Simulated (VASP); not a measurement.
# CuB16N16 (a cell with a defect) in VASP: further runs

Runs on CuB16N16 (a cell with a defect). Level: PBE+D3(BJ). Tasks: single point.

Everything below comes from runs of VASP 6.6.1. Logs are shortened: lines on timing, memory, paths and dates and some standing lists are left out, and cuts for length are marked.

## Step 1: The structure

The cell holds a defect, 33 atoms: a = 6.660 Å, b = 6.660 Å, c = 6.660 Å, α = 97.63°, β = 97.63°, γ = 97.63°.

## Step 2: Single point, PBE+D3(BJ), collinear spin, typed start

The input, INCAR:

```
SYSTEM = CuB16N16
PREC = Accurate ; ENCUT = 520
EDIFF = 1E-7 ; ISMEAR = 0
SIGMA = 0.02 ; LREAL = Auto
LASPH = .TRUE. ; NELM = 150
ALGO = Normal ; ISIF = 2
LWAVE = .FALSE. ; LCHARG = .FALSE.
ISPIN = 2 ; MAGMOM = 0 0 0 0 0 0 0 0.08 0 0.01 0.01 0 0.01 0 0 0 0.01 0.03 0.01 0 0.08 0.09 0.09 0 0 0 0 0.01 0 0 0.02 0.02 0.14
LORBIT = 11 ; LMAXMIX = 4
GGA = PE ; IVDW = 12
NBANDS = 96
```

The input, KPOINTS:

```
Automatic mesh
0
Gamma
  2 2 2
  0.5 0.5 0.5
```

The input, POSCAR:

```
CuB16N16
1.0
   -5.0122276274      2.8938109699      3.2948837584
    0.0000000000     -5.7876219398      3.2948837584
    5.0122276274      2.8938109699      3.2948837584
B N Cu
16 16 1
Direct
    0.2479392239      0.7486688723      0.9981056727
    0.4929509661      0.4919103393      0.9905616465
    0.7449110492      0.2446158902      0.9940146600
    1.0003858148      0.7513019379      0.2502247528
    0.9992618162      0.9994236138      0.9993338400
    0.2258251125      0.4803180461      0.2270293675
    0.4887782857      0.2382873943      0.2371731924
    0.7626413014      0.7578067628      0.5098602838
    0.7468695480      0.9958183028      0.2466099456
    1.0115750779      0.5087007319      0.5098662197
    0.2243600090      0.2252405769      0.4792558547
    0.5156088488      0.7696141092      0.7688449535
    0.4970295330      0.9972664590      0.4968391985
    0.7744602508      0.5191491756      0.7709665947
    1.0015743109      0.2504696663      0.7514661567
    0.2491775502      0.9996940529      0.7499105947
    0.5721128604      0.0698963495      0.3218071893
    0.8401545394      0.8395518960      0.3380658102
    0.0760768928      0.5770186111      0.3268055295
    0.3216752051      0.0709075243      0.5722947087
    0.2910377140      0.2943412072      0.2962579477
    0.5990372695      0.8517201065      0.6009775245
    0.8768811190      0.6176089743      0.6208045608
    0.0817606545      0.0816530572      0.8317758732
    0.0771591066      0.3269429934      0.5779474160
    0.3405994630      0.8417764842      0.8419073019
    0.5970819960      0.5964161892      0.8453558360
    0.8283324420      0.0781773906      0.0780526703
    0.8414000975      0.3398302404      0.8407456978
    0.0817376950      0.8315781415      0.0815313995
    0.3190753680      0.5690119753      0.0669754847
    0.5678891989      0.3174723536      0.0634464266
    0.5240892480      0.5045022579      0.4688461464
```

Potentials or basis: VASP PAW PBE potentials, release 64 (B, N, Cu).

Run with:

```
$ cat potpaw_PBE.64/B/POTCAR potpaw_PBE.64/N/POTCAR potpaw_PBE.64/Cu/POTCAR > POTCAR
$ mpirun -np 1 vasp_std > vasp.out
```

OUTCAR:

```text
SYSTEM = CuB16N16
   PREC = Accurate
   ENCUT = 520
   EDIFF = 1E-7
   ISMEAR = 0
   LREAL = Auto
   LASPH = .TRUE.
   NELM = 150
   ISIF = 2
   ISPIN = 2
   LORBIT = 11
   GGA = PE
   IVDW = 12
 IVDW          = 12

 ion  position               nearest neighbor table
   1  0.248  0.749  0.998-  30 1.44  26 1.44  31 1.45
   2  0.493  0.492  0.991-  32 1.44  31 1.45  27 1.46
   3  0.745  0.245  0.994-  32 1.44  29 1.45  28 1.45
   4  0.000  0.751  0.250-  18 1.44  30 1.44  19 1.45
   5  0.999  0.999  0.999-  28 1.45  24 1.45  30 1.45
   6  0.226  0.480  0.227-  19 1.44  31 1.45  21 1.48  33 2.36
   7  0.489  0.238  0.237-  17 1.46  32 1.46  21 1.50  33 2.16
   8  0.763  0.758  0.510-  18 1.46  22 1.48  23 1.49  33 2.12
   9  0.747  0.996  0.247-  18 1.44  17 1.45  28 1.45
  10  0.012  0.509  0.510-  23 1.44  25 1.45  19 1.45
  11  0.224  0.225  0.479-  25 1.44  20 1.45  21 1.46
  12  0.516  0.770  0.769-  26 1.44  22 1.45  27 1.46
  13  0.497  0.997  0.497-  17 1.44  20 1.45  22 1.45
  14  0.774  0.519  0.771-  29 1.44  23 1.46  27 1.47  33 2.42
  15  0.002  0.250  0.751-  24 1.44  29 1.45  25 1.45
  16  0.249  1.000  0.750-  24 1.44  26 1.45  20 1.45
  17  0.572  0.070  0.322-  13 1.44   9 1.45   7 1.46
  18  0.840  0.840  0.338-   4 1.44   9 1.44   8 1.46
  19  0.076  0.577  0.327-   6 1.44   4 1.45  10 1.45
  20  0.322  0.071  0.572-  16 1.45  13 1.45  11 1.45
  21  0.291  0.294  0.296-  11 1.46   6 1.48   7 1.50  33 2.05
  22  0.599  0.852  0.601-  12 1.45  13 1.45   8 1.48
  23  0.877  0.618  0.621-  10 1.44  14 1.46   8 1.49
  24  0.082  0.082  0.832-  15 1.44  16 1.44   5 1.45
  25  0.077  0.327  0.578-  11 1.44  15 1.45  10 1.45
  26  0.341  0.842  0.842-  12 1.44   1 1.44  16 1.45
  27  0.597  0.596  0.845-   2 1.46  12 1.46  14 1.47
  28  0.828  0.078  0.078-   5 1.45   3 1.45   9 1.45
  29  0.841  0.340  0.841-  14 1.44  15 1.45   3 1.45
  30  0.082  0.832  0.082-   1 1.44   4 1.44   5 1.45
  31  0.319  0.569  0.067-   1 1.45   2 1.45   6 1.45
  32  0.568  0.317  0.063-   2 1.44   3 1.44   7 1.46
  33  0.524  0.505  0.469-  21 2.05   8 2.12   7 2.16   6 2.36  14 2.42

  LATTYP: Found a trigonal (rhomboedric) cell.
 ALAT       =     6.6597917910
 COS(alpha) =    -0.1328444051

  Lattice vectors:

 A1 = (  -5.0122276274,   2.8938109699,   3.2948837584)
 A2 = (   0.0000000000,  -5.7876219398,   3.2948837584)
 A3 = (   5.0122276274,   2.8938109699,   3.2948837584)

Analysis of symmetry for initial positions (statically):
=====================================================================
 Subroutine PRICEL returns:
 Original cell was already a primitive cell.

 Routine SETGRP: Setting up the symmetry group for a
 trigonal (rhombohedral) supercell.

 Subroutine GETGRP returns: Found  1 space group operations
 (whereof  1 operations were pure point group operations)
 out of a pool of 12 trial point group operations.

The static configuration has the point symmetry C_1 .

Analysis of symmetry for dynamics (positions and initial velocities):
=====================================================================
 Subroutine PRICEL returns:
 Original cell was already a primitive cell.

 Routine SETGRP: Setting up the symmetry group for a
 trigonal (rhombohedral) supercell.

 Subroutine GETGRP returns: Found  1 space group operations
 (whereof  1 operations were pure point group operations)
 out of a pool of 12 trial point group operations.

The dynamic configuration has the point symmetry C_1 .

Analysis of structural, dynamic, and magnetic symmetry:
=====================================================================
 Subroutine PRICEL returns:
 Original cell was already a primitive cell.

 Routine SETGRP: Setting up the symmetry group for a
 trigonal (rhombohedral) supercell.

 Subroutine GETGRP returns: Found  1 space group operations
 (whereof  1 operations were pure point group operations)
 out of a pool of 12 trial point group operations.

The overall configuration has the point symmetry C_1 .

 Subroutine INISYM returns: Found  1 space group operations
 (whereof  1 operations are pure point group operations),
 and found     1 'primitive' translations

[... 120 lines left out ...]
   dimension x,y,z NGX =    50 NGY =   50 NGZ =   50
   dimension x,y,z NGXF=   100 NGYF=  100 NGZF=  100
   ions per type =              16  16   1
   NGX,Y,Z   is equivalent  to a cutoff of  12.48, 12.48, 12.48 a.u.
   NGXF,Y,Z  is equivalent  to a cutoff of  24.96, 24.96, 24.96 a.u.
 SYSTEM =  CuB16N16
   PREC   = accura    normal or accurate (medium, high low for compatibility)
   ISTART =      0    job   : 0-new  1-cont  2-samecut
   ICHARG =      2    charge: 1-file 2-atom 10-const
   ISPIN  =      2    spin polarized calculation?
   LNONCOLLINEAR =      F non collinear calculations
   LSORBIT =      F    spin-orbit coupling
   LASPH  =      T    aspherical Exc in radial PAW
   ENCUT  =  520.0 eV  38.22 Ry    6.18 a.u.  12.38 12.38 12.38*2*pi/ulx,y,z
   NELM   =    150;   NELMIN=  2; NELMDL= -5     # of ELM steps
   EDIFF  = 0.1E-06   stopping-criterion for ELM
   LREAL  =      T    real-space projection
   EDIFFG = 0.1E-05   stopping-criterion for IOM
   NSW    =      0    number of steps for IOM
   IBRION =     -1    ionic relax: 0-MD 1-quasi-New 2-CG
   NFREE  =      0    steps in history (QN), initial steepest desc. (CG)
   ISIF   =      2    stress and relaxation
   ISYM   =      2    0-nonsym 1-usesym 2-fastsym
   POTIM  = 0.5000    time-step for ionic-motion
   TEBEG  =    0.0;   TEEND  =   0.0 temperature during run
   PSTRESS=    0.0 pullay stress
   NELECT =     139.0000    total number of electrons
   NUPDOWN=      -1.0000    fix difference up-down
   EMIN   =  10.00;   EMAX   =-10.00  energy-range for DOS
   EFERMI =   0.00;   METHOD = LEGACY
   ISMEAR =     0;   SIGMA  =   0.02  broadening in eV -4-tet -1-fermi 0-gaus
   EFERMI_NEDOS =   21; number of points for ismear=-14 and -15
   IALGO  =     38    algorithm
   IMIX   =      4    mixing-type and parameters
     AMIX     =   0.40;   BMIX     =  1.00
     AMIX_MAG =   1.60;   BMIX_MAG =  1.00
  volume/ion in A,a.u.               =       8.69        58.64
  Fermi-wavevector in a.u.,A,eV,Ry     =   1.286024  2.430233 22.502093  1.653857
  Thomas-Fermi vector in A             =   2.418123
   LORBIT       =     11    0 simple, 1 ext, 2 COOP (PROOUT), +10 PAW based schemes
   GGA     = PE    functional components
   LHFCALC =     F    Hartree Fock is set to
   AEXX    =    0.0000 exact exchange contribution
   IVDW    =    12    specifies the selected vdW correction
   LEPSILON=     F    determine dielectric tensor
   LRPA    =     F    only Hartree local field effects (RPA)
 spin polarized calculation
 Gauss-broadening in eV      SIGMA  =   0.02
  energy-cutoff  :      520.00
  volume of cell :      286.74
 maximum number of plane-waves:      7728
 NGX is ok and might be reduce to    50
   NGX = 25   NGY = 25   NGZ = 25

 number of electron     138.9999994 magnetization       1.0000002

 Free energy of the ion-electron system (eV)
  ---------------------------------------------------
  ext. energy  EPLUGINS =         0.00000000
  ---------------------------------------------------
  free energy    TOTEN  =      -280.20478599 eV

  energy without entropy =     -280.20478599  energy(sigma->0) =     -280.20478599

 E-fermi :   6.4485     XC(G=0): -10.4895

 val. band max:        6.2948671089   @ k =   0.2500   0.2500   0.2500
 cond. band min:       6.6220927145   @ k =   0.2500  -0.2500   0.2500
 fundamental gap:      0.3272256056
 Fermi energy:         6.4485150613

 spin component 1

 k-point     1 :       0.2500    0.2500    0.2500
  band No.  band energies     occupation
      1     -14.9256      1.00000
      2     -14.0639      1.00000
      3     -13.8407      1.00000
      4     -13.8165      1.00000
      5     -13.6741      1.00000
      6     -13.5796      1.00000
[... 325 lines left out ...]
     80       9.7409      0.00000
     81      10.0614      0.00000
 Fermi energy:         6.4485150613

 spin component 2

 k-point     1 :       0.2500    0.2500    0.2500
  band No.  band energies     occupation
      1     -14.8930      1.00000
      2     -14.0075      1.00000
      3     -13.8216      1.00000
      4     -13.7919      1.00000
      5     -13.6424      1.00000
      6     -13.5637      1.00000
[... 325 lines left out ...]
     80       9.8229      0.00000
     81      10.1487      0.00000
 [bands above 81 left out]

------------------------ aborting loop because EDIFF is reached ----------------------------------------

 Edisp (eV)   -5.17401

 E8    (eV) :    -1.5658

  FORCE on cell =-STRESS in cart. coord.  units (eV):
  Direction    XX          YY          ZZ          XY          YZ          ZX
  --------------------------------------------------------------------------------------
  -------------------------------------------------------------------------------------
  Total       2.60913     1.95828     6.05638    -0.87630     0.83744    -0.25799
  in kB      14.57854    10.94191    33.84011    -4.89635     4.67922    -1.44151
  external pressure =       19.79 kB  Pullay stress =        0.00 kB

 VOLUME and BASIS-vectors are now :
 -----------------------------------------------------------------------------
  energy-cutoff  :      520.00
  volume of cell :      286.74
      direct lattice vectors                 reciprocal lattice vectors
    -5.012227627  2.893810970  3.294883758    -0.099756044  0.057594179  0.101166948
     0.000000000 -5.787621940  3.294883758     0.000000000 -0.115188358  0.101166948
     5.012227627  2.893810970  3.294883758     0.099756044  0.057594179  0.101166948

 POSITION                                       TOTAL-FORCE (eV/Angst)
 -----------------------------------------------------------------------------------
      3.76000     -0.72719      6.57235        -0.002859      0.005968     -0.009885
      2.49414      1.44601      6.50879        -0.001879      0.000087     -0.023712
      1.24856      3.61638      6.53554        -0.003654      0.009986     -0.012773
      1.25225     -3.62303      3.30119         0.001071      0.004412     -0.002411
      0.00036     -0.00073      9.87813         0.004453      0.008568      0.007725
      0.00604     -1.46942      3.07470        -0.005277      0.022259      0.017749
[... 25 lines left out ...]
     -2.52838     -0.01044      3.12621        -0.000750     -0.000710     -0.036096
     -0.27689     -0.04650      4.93388        -0.120402     -0.231496     -0.043394
 -----------------------------------------------------------------------------------
    total drift:                               -0.006687      0.002295      0.001905

  FREE ENERGIE OF THE ION-ELECTRON SYSTEM (eV)
  ---------------------------------------------------
  free  energy   TOTEN  =      -285.3787979935 eV

  energy  without entropy=     -285.3787979935  energy(sigma->0) =     -285.37879799

 total charge

# of ion       s       p       d       tot
------------------------------------------
    1        0.743   1.424   0.000   2.167
    2        0.739   1.415   0.000   2.154
    3        0.743   1.429   0.000   2.172
    4        0.745   1.431   0.000   2.176
    5        0.743   1.424   0.000   2.167
    6        0.734   1.409   0.000   2.143
[... 25 lines left out ...]
   32        1.227   2.785   0.000   4.012
   33        0.468   0.295   9.288  10.051
--------------------------------------------------
tot         31.907  67.544   9.288 108.739

 magnetization (x)

# of ion       s       p       d       tot
------------------------------------------
    1        0.000   0.002   0.000   0.002
    2        0.000   0.006   0.000   0.007
    3        0.000   0.006   0.000   0.006
    4        0.000   0.002   0.000   0.002
    5        0.000   0.002   0.000   0.002
    6       -0.000  -0.000   0.000  -0.001
[... 25 lines left out ...]
   32        0.002   0.013   0.000   0.015
   33        0.159   0.032   0.003   0.194
--------------------------------------------------
tot          0.193   0.387   0.003   0.583
```

It took 9.8 min on 1 thread of Intel Xeon Platinum 8259CL at 2.50GHz (Skylake/Cascade Lake), shared host; peak memory 0.56 GiB.

What came out:

```yaml
Free_energy: -285.3788 eV
Pressure: 2.0 GPa
Largest_force: 0.265 eV/Å
Band_gap_on_the_k_mesh: 0.33 eV, indirect (least direct gap 0.44 eV)
Net_moment: 1.00 μB per cell
Site_moments: B +0.00, +0.01, -0.00, +0.04, +0.06, +0.02; N +0.01, +0.00, +0.06, +0.03, +0.07, -0.00; Cu +0.19 μB
Valence_electrons_inside_the_program's_atomic_spheres: B 2.17, 2.15, 2.18, 2.14, 2.12, 2.13, 2.16; N 4.01, 4.02, 3.97, 3.99, 3.98, 4.03; Cu 10.05
Dispersion_energy_per_atom: -0.157 eV
```

Forces in eV/Å, atoms in the order of the input:
```
B   -0.003  0.006 -0.010
B   -0.002  0.000 -0.024
B   -0.004  0.010 -0.013
B    0.001  0.004 -0.002
B    0.004  0.009  0.008
B   -0.005  0.022  0.018
B   -0.006 -0.001 -0.059
B    0.011  0.001 -0.070
B   -0.006  0.006  0.014
B    0.003  0.024  0.004
B   -0.005  0.007 -0.013
B    0.003  0.010  0.018
B    0.014 -0.008  0.046
B    0.023  0.024  0.098
B    0.002  0.014  0.002
B    0.002  0.008  0.003
N    0.008 -0.005  0.037
N    0.015  0.015 -0.004
N    0.012  0.004  0.009
N   -0.001  0.002  0.029
N    0.020  0.040 -0.016
N    0.012 -0.014  0.053
N    0.016  0.023 -0.045
N    0.005  0.006  0.002
N    0.003  0.002  0.019
N   -0.001  0.008 -0.004
N   -0.008  0.015 -0.018
N    0.008  0.001  0.010
N    0.002 -0.010  0.014
N    0.003  0.003 -0.005
N   -0.005  0.006 -0.020
N   -0.001 -0.001 -0.036
Cu  -0.120 -0.231 -0.043
```

Levels at points of the mesh, in eV from the valence-band top:
Spin up:
```csv
k point,band 67,band 68,band 69,band 70,band 71,band 72,band 73,band 74
"(0.25, 0.25, 0.25)",-3.79,-3.59,-3.49,0.00,1.08,1.15,1.50,1.70
```
Spin down:
| k point | band 66 | band 67 | band 68 | band 69 | band 70 | band 71 | band 72 | band 73 |
| --- | --- | --- | --- | --- | --- | --- | --- | --- |
| (0.25, 0.25, 0.25) | -3.81 | -3.72 | -3.51 | -3.38 | 0.47 | 1.22 | 1.26 | 1.58 |

[end of part 1 of 3]
